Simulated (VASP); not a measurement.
# Be2Ag (Fd-3m) in VASP: density of states with PBE

Aim: the density of states of Be2Ag with PBE.

Everything below comes from runs of VASP 6.6.1. Logs are shortened: lines on timing, memory, paths and dates and some standing lists are left out, and cuts for length are marked.

### 1 The structure

It takes space group Fd-3m (No. 227, cubic). The conventional cell has a = 6.408 Å, b = 6.408 Å, c = 6.408 Å, α = 90.00°, β = 90.00°, γ = 90.00°. Be (site symmetry -3m) has 6 Be at 2.27 Å as nearest neighbours. Ag (site symmetry -43m) has 12 Be at 2.66 Å and 4 Ag at 2.77 Å as nearest neighbours.

### 2 Density of states, PBE

Contents of POSCAR:

```
Be2Ag
1.0
    0.0000000000      3.2041039826      3.2041039826
    3.2041039826      0.0000000000      3.2041039826
    3.2041039826      3.2041039826      0.0000000000
Be Ag
4 2
Direct
    0.6250000000      0.6250000000      0.6250000000
    0.1250000000      0.6250000000      0.6250000000
    0.6250000000      0.6250000000      0.1250000000
    0.6250000000      0.1250000000      0.6250000000
    0.0000000000      0.0000000000      0.0000000000
    0.2500000000      0.2500000000      0.2500000000
```

Contents of INCAR.step1:

```
SYSTEM = Be2Ag
  PREC = Accurate
  ENCUT = 520
  EDIFF = 1E-6
  ISMEAR = 0
  SIGMA = 0.1
  LREAL = .False.
  LASPH = .True.
  NELM = 100
  ALGO = Normal
  ISIF = 2
  LWAVE = .False.
  LCHARG = .True.
  LMAXMIX = 4
  GGA = PE
  NBANDS = 24
```

Contents of KPOINTS.step1:

```
Automatic mesh
0
Gamma
  10 10 10
  0 0 0
```

Contents of INCAR.step2:

```
SYSTEM = Be2Ag
  PREC = Accurate
  ENCUT = 520
  EDIFF = 1E-6
  ISMEAR = -5
  SIGMA = 0.1
  LREAL = .False.
  LASPH = .True.
  NELM = 100
  ALGO = Normal
  ISIF = 2
  LWAVE = .False.
  LCHARG = .False.
  LMAXMIX = 4
  GGA = PE
  LORBIT = 11
  NBANDS = 24
  NEDOS = 1001
  ICHARG = 11
```

Contents of KPOINTS.step2:

```
Automatic mesh
0
Gamma
  15 15 15
  0 0 0
```

Potentials or basis: VASP PAW PBE potentials, release 64 (Be, Ag).

Run with:

```
cat potpaw_PBE.64/Be/POTCAR potpaw_PBE.64/Ag/POTCAR > POTCAR
cp INCAR.step1 INCAR
cp KPOINTS.step1 KPOINTS
mpirun -np 1 vasp_std > vasp.out
cp INCAR.step2 INCAR
cp KPOINTS.step2 KPOINTS
mpirun -np 1 vasp_std > vasp.out
```

OUTCAR:

```text
SYSTEM = Be2Ag
   PREC = Accurate
   ENCUT = 520
   EDIFF = 1E-6
   ISMEAR = -5
   LREAL = .False.
   LASPH = .True.
   NELM = 100
   ISIF = 2
   GGA = PE
   LORBIT = 11
   ICHARG = 11

 ion  position               nearest neighbor table
   1  0.625  0.625  0.625-   2 2.27   3 2.27   4 2.27   3 2.27   4 2.27   2 2.27   6 2.66   5 2.66
                             6 2.66   5 2.66   6 2.66   5 2.66
   2  0.125  0.625  0.625-   1 2.27   3 2.27   4 2.27   1 2.27   3 2.27   4 2.27   5 2.66   6 2.66
                             6 2.66   5 2.66   5 2.66   6 2.66
   3  0.625  0.625  0.125-   1 2.27   1 2.27   2 2.27   4 2.27   4 2.27   2 2.27   6 2.66   5 2.66
                             6 2.66   5 2.66   6 2.66   5 2.66
   4  0.625  0.125  0.625-   1 2.27   3 2.27   1 2.27   2 2.27   3 2.27   2 2.27   5 2.66   6 2.66
                             6 2.66   5 2.66   6 2.66   5 2.66
   5  0.000  0.000  0.000-   1 2.66   3 2.66   1 2.66   3 2.66   2 2.66   4 2.66   2 2.66   4 2.66
                             4 2.66   1 2.66   3 2.66   2 2.66   6 2.77   6 2.77   6 2.77   6 2.77
   6  0.250  0.250  0.250-   2 2.66   4 2.66   2 2.66   4 2.66   1 2.66   3 2.66   1 2.66   3 2.66
                             1 2.66   3 2.66   2 2.66   4 2.66   5 2.77   5 2.77   5 2.77   5 2.77

  LATTYP: Found a face centered cubic cell.
 ALAT       =     6.4082079652

  Lattice vectors:

 A1 = (   0.0000000000,   3.2041039826,   3.2041039826)
 A2 = (   3.2041039826,   0.0000000000,   3.2041039826)
 A3 = (   3.2041039826,   3.2041039826,   0.0000000000)

Analysis of symmetry for initial positions (statically):
=====================================================================
 Subroutine PRICEL returns:
 Original cell was already a primitive cell.

 Routine SETGRP: Setting up the symmetry group for a
 face centered cubic supercell.

 Subroutine GETGRP returns: Found 48 space group operations
 (whereof 24 operations were pure point group operations)
 out of a pool of 48 trial point group operations.

The static configuration has the point symmetry T_d .
 The point group associated with its full space group is O_h .

Analysis of symmetry for dynamics (positions and initial velocities):
=====================================================================
 Subroutine PRICEL returns:
 Original cell was already a primitive cell.

 Routine SETGRP: Setting up the symmetry group for a
 face centered cubic supercell.

 Subroutine GETGRP returns: Found 48 space group operations
 (whereof 24 operations were pure point group operations)
 out of a pool of 48 trial point group operations.

The dynamic configuration has the point symmetry T_d .
 The point group associated with its full space group is O_h .

 Subroutine INISYM returns: Found 48 space group operations
 (whereof 24 operations are pure point group operations),
 and found     1 'primitive' translations

----------------------------------------------------------------------------------------

                                     Primitive cell

  volume of cell :      65.7885

  direct lattice vectors                    reciprocal lattice vectors
     0.000000000  3.204103983  3.204103983    -0.156049867  0.156049867  0.156049867
     3.204103983  0.000000000  3.204103983     0.156049867 -0.156049867  0.156049867
     3.204103983  3.204103983  0.000000000     0.156049867  0.156049867 -0.156049867

  length of vectors
     4.531287307  4.531287307  4.531287307     0.270286298  0.270286298  0.270286298

  position of ions in fractional coordinates (direct lattice)
     0.625000000  0.625000000  0.625000000
     0.125000000  0.625000000  0.625000000
     0.625000000  0.625000000  0.125000000
     0.625000000  0.125000000  0.625000000
     0.000000000  0.000000000  0.000000000
     0.250000000  0.250000000  0.250000000

  ion indices of the primitive-cell ions
   primitive index   ion index
                 1           1
                 2           2
                 3           3
                 4           4
                 5           5
                 6           6

----------------------------------------------------------------------------------------

 KPOINTS: Automatic mesh

Automatic generation of k-mesh.
 Grid dimensions read from file:
 generate k-points for:   15   15   15

 Generating k-lattice:

  Cartesian coordinates                     Fractional coordinates (reciprocal lattice)
    -0.010403324  0.010403324  0.010403324     0.066666667  0.000000000  0.000000000
     0.010403324 -0.010403324  0.010403324     0.000000000  0.066666667  0.000000000
     0.010403324  0.010403324 -0.010403324     0.000000000  0.000000000  0.066666667

  Length of vectors
     0.018019087  0.018019087  0.018019087

  Shift w.r.t. Gamma in fractional coordinates (k-lattice)
     0.000000000  0.000000000  0.000000000

 TETIRR: Found    484 inequivalent tetrahedra from    20250

 Subroutine IBZKPT returns following result:
 ===========================================

 Found    120 irreducible k-points:

 Following reciprocal coordinates:
            Coordinates               Weight
  0.000000  0.000000  0.000000      1.000000
  0.066667  0.000000  0.000000      8.000000
  0.133333  0.000000  0.000000      8.000000
  0.200000  0.000000  0.000000      8.000000
  0.266667  0.000000  0.000000      8.000000
  0.333333  0.000000  0.000000      8.000000
[... 16 lines left out ...]
  0.133333  0.133333  0.000000      6.000000
  0.200000  0.133333  0.000000     24.000000
 [... further k-points ...]
   k-points           NKPTS =    120   k-points in BZ     NKDIM =    120   number of bands    NBANDS=     24
   number of dos      NEDOS =   1001   number of ions     NIONS =      6
   total plane-waves  NPLWV =  46656
   dimension x,y,z NGX =    36 NGY =   36 NGZ =   36
   dimension x,y,z NGXF=    72 NGYF=   72 NGZF=   72
   ions per type =               4   2
   NGX,Y,Z   is equivalent  to a cutoff of  13.21, 13.21, 13.21 a.u.
   NGXF,Y,Z  is equivalent  to a cutoff of  26.42, 26.42, 26.42 a.u.
 SYSTEM =  Be2Ag
   PREC   = accura    normal or accurate (medium, high low for compatibility)
   ISTART =      0    job   : 0-new  1-cont  2-samecut
   ICHARG =     11    charge: 1-file 2-atom 10-const
   ISPIN  =      1    spin polarized calculation?
   LNONCOLLINEAR =      F non collinear calculations
   LSORBIT =      F    spin-orbit coupling
   LASPH  =      T    aspherical Exc in radial PAW
   ENCUT  =  520.0 eV  38.22 Ry    6.18 a.u.   8.43  8.43  8.43*2*pi/ulx,y,z
   NELM   =    100;   NELMIN=  2; NELMDL=  0     # of ELM steps
   EDIFF  = 0.1E-05   stopping-criterion for ELM
   LREAL  =      F    real-space projection
   EDIFFG = 0.1E-04   stopping-criterion for IOM
   NSW    =      0    number of steps for IOM
   IBRION =     -1    ionic relax: 0-MD 1-quasi-New 2-CG
   NFREE  =      0    steps in history (QN), initial steepest desc. (CG)
   ISIF   =      2    stress and relaxation
   ISYM   =      2    0-nonsym 1-usesym 2-fastsym
   POTIM  = 0.5000    time-step for ionic-motion
   TEBEG  =    0.0;   TEEND  =   0.0 temperature during run
   PSTRESS=    0.0 pullay stress
   NELECT =      30.0000    total number of electrons
   NUPDOWN=      -1.0000    fix difference up-down
   EMIN   =  10.00;   EMAX   =-10.00  energy-range for DOS
   EFERMI =   0.00;   METHOD = LEGACY
   ISMEAR =    -5;   SIGMA  =   0.10  broadening in eV -4-tet -1-fermi 0-gaus
   EFERMI_NEDOS =   21; number of points for ismear=-14 and -15
   IALGO  =     38    algorithm
   IMIX   =      4    mixing-type and parameters
     AMIX     =   0.40;   BMIX     =  1.00
     AMIX_MAG =   1.60;   BMIX_MAG =  1.00
  volume/ion in A,a.u.               =      10.96        73.99
  Fermi-wavevector in a.u.,A,eV,Ry     =   1.260082  2.381209 21.603405  1.587805
  Thomas-Fermi vector in A             =   2.393609
   LORBIT       =     11    0 simple, 1 ext, 2 COOP (PROOUT), +10 PAW based schemes
   GGA     = PE    functional components
   LHFCALC =     F    Hartree Fock is set to
   AEXX    =    0.0000 exact exchange contribution
   IVDW    =     0    specifies the selected vdW correction
   LEPSILON=     F    determine dielectric tensor
   LRPA    =     F    only Hartree local field effects (RPA)
 non-spin polarized calculation
 Fermi weights with tetrahedron method with Bloechl corrections
  energy-cutoff  :      520.00
  volume of cell :       65.79
 maximum number of plane-waves:      1808
 NGX is ok and might be reduce to    36

 number of electron      29.9999997 magnetization

 Free energy of the ion-electron system (eV)
  ---------------------------------------------------
  ext. energy  EPLUGINS =         0.00000000
  ---------------------------------------------------
  free energy    TOTEN  =       -20.38489529 eV

  energy without entropy =      -20.38489529  energy(sigma->0) =      -20.38489529

 E-fermi :   8.0155     XC(G=0): -11.5110

 val. band max:        8.1576236567   @ k =   0.0667   0.0667   0.0000
 cond. band min:       7.9292770719   @ k =   0.2667   0.2000   0.0000
 fundamental gap:     -0.2283465848
 Fermi energy:         8.0155478002

 k-point     1 :       0.0000    0.0000    0.0000
  band No.  band energies     occupation
      1      -1.8710      2.00000
      2       1.4050      2.00000
      3       1.4050      2.00000
      4       1.8817      2.00000
      5       1.8817      2.00000
      6       1.8817      2.00000
[... 16 lines left out ...]
     23      13.4077      0.00000
     24      13.4077      0.00000
[... 598 lines left out ...]
      2       1.2225      2.00000
      3       1.5507      2.00000
      4       1.8367      2.00000
      5       1.8871      2.00000
      6       1.9492      2.00000
[... 16 lines left out ...]
     23      14.5938      0.00000
     24      15.3766      0.00000

 [... further k-points ...]

------------------------ aborting loop because EDIFF is reached ----------------------------------------

  FORCE on cell =-STRESS in cart. coord.  units (eV):
  Direction    XX          YY          ZZ          XY          YZ          ZX
  --------------------------------------------------------------------------------------
  -------------------------------------------------------------------------------------
  Total       -0.0517074     -0.0517074     -0.0517074      0.0000000      0.0000000      0.0000000
  in kB       -1.2592534     -1.2592534     -1.2592534      0.0000000      0.0000000      0.0000000
  external PRESSURE =      -1.2592534 kB  Pullay stress =       0.0000000 kB

 VOLUME and BASIS-vectors are now :
 -----------------------------------------------------------------------------
  energy-cutoff  :      520.00
  volume of cell :       65.79
      direct lattice vectors                 reciprocal lattice vectors
     0.000000000  3.204103983  3.204103983    -0.156049867  0.156049867  0.156049867
     3.204103983  0.000000000  3.204103983     0.156049867 -0.156049867  0.156049867
     3.204103983  3.204103983  0.000000000     0.156049867  0.156049867 -0.156049867

 POSITION                                       TOTAL-FORCE (eV/Angst)
 -----------------------------------------------------------------------------------
      4.00513      4.00513      4.00513        -0.000000      0.000000      0.000000
      4.00513      2.40308      2.40308        -0.000000      0.000000      0.000000
      2.40308      2.40308      4.00513        -0.000000      0.000000      0.000000
      2.40308      4.00513      2.40308        -0.000000      0.000000      0.000000
      0.00000      0.00000      0.00000        -0.000000     -0.000000     -0.000000
      1.60205      1.60205      1.60205         0.000000      0.000000      0.000000
 -----------------------------------------------------------------------------------
    total drift:                                0.000000      0.000000      0.000000

  FREE ENERGIE OF THE ION-ELECTRON SYSTEM (eV)
  ---------------------------------------------------
  free  energy   TOTEN  =       -20.3848952914 eV

  energy  without entropy=      -20.3848952914  energy(sigma->0) =      -20.38489529

 total charge

# of ion       s       p       d       tot
------------------------------------------
    1        0.383   0.638   0.000   1.020
    2        0.383   0.638   0.000   1.020
    3        0.383   0.638   0.000   1.020
    4        0.383   0.638   0.000   1.020
    5        0.450   0.517   9.053  10.020
    6        0.450   0.517   9.053  10.020
--------------------------------------------------
tot          2.431   3.584  18.105  24.121
```

Wall time 79 s (1 thread of Intel Xeon 6975P-C (Granite Rapids), shared host); peak memory 0.3 GiB.

What came out:

* Valence electrons inside the program's atomic spheres: Be 1.02; Ag 10.02

States per cell in windows of 1 eV (zero at the Fermi level; states under -8 eV left out):
| from (eV) | total | Ag5_d | Ag6_d | Be1_p | Be2_p | Be3_p | Be4_p |
| --- | --- | --- | --- | --- | --- | --- | --- |
| -8.0 | 2.39 | 0.45 | 0.45 | 0.04 | 0.04 | 0.04 | 0.04 |
| -7.0 | 7.34 | 2.70 | 2.70 | 0.08 | 0.08 | 0.08 | 0.08 |
| -6.0 | 7.08 | 2.77 | 2.77 | 0.06 | 0.06 | 0.06 | 0.06 |
| -5.0 | 5.57 | 2.33 | 2.33 | 0.04 | 0.04 | 0.04 | 0.04 |
| -4.0 | 2.23 | 0.44 | 0.44 | 0.10 | 0.10 | 0.10 | 0.10 |
| -3.0 | 1.76 | 0.22 | 0.22 | 0.11 | 0.11 | 0.11 | 0.11 |
| -2.0 | 1.72 | 0.16 | 0.16 | 0.12 | 0.12 | 0.12 | 0.12 |
| -1.0 | 1.26 | 0.11 | 0.11 | 0.09 | 0.09 | 0.09 | 0.09 |
| 0.0 | 0.84 | 0.08 | 0.08 | 0.07 | 0.07 | 0.07 | 0.07 |
| 1.0 | 1.10 | 0.11 | 0.11 | 0.09 | 0.09 | 0.09 | 0.09 |
| 2.0 | 0.74 | 0.07 | 0.07 | 0.05 | 0.05 | 0.05 | 0.05 |
| 3.0 | 2.68 | 0.19 | 0.19 | 0.18 | 0.18 | 0.18 | 0.18 |
| 4.0 | 1.90 | 0.12 | 0.12 | 0.12 | 0.12 | 0.12 | 0.12 |
| 5.0 | 2.28 | 0.12 | 0.12 | 0.17 | 0.17 | 0.17 | 0.17 |
| 6.0 | 2.13 | 0.08 | 0.08 | 0.13 | 0.13 | 0.13 | 0.13 |
| 7.0 | 2.71 | 0.06 | 0.06 | 0.19 | 0.19 | 0.19 | 0.19 |

Caveat: tetrahedron occupations give inexact forces and stress in metals.
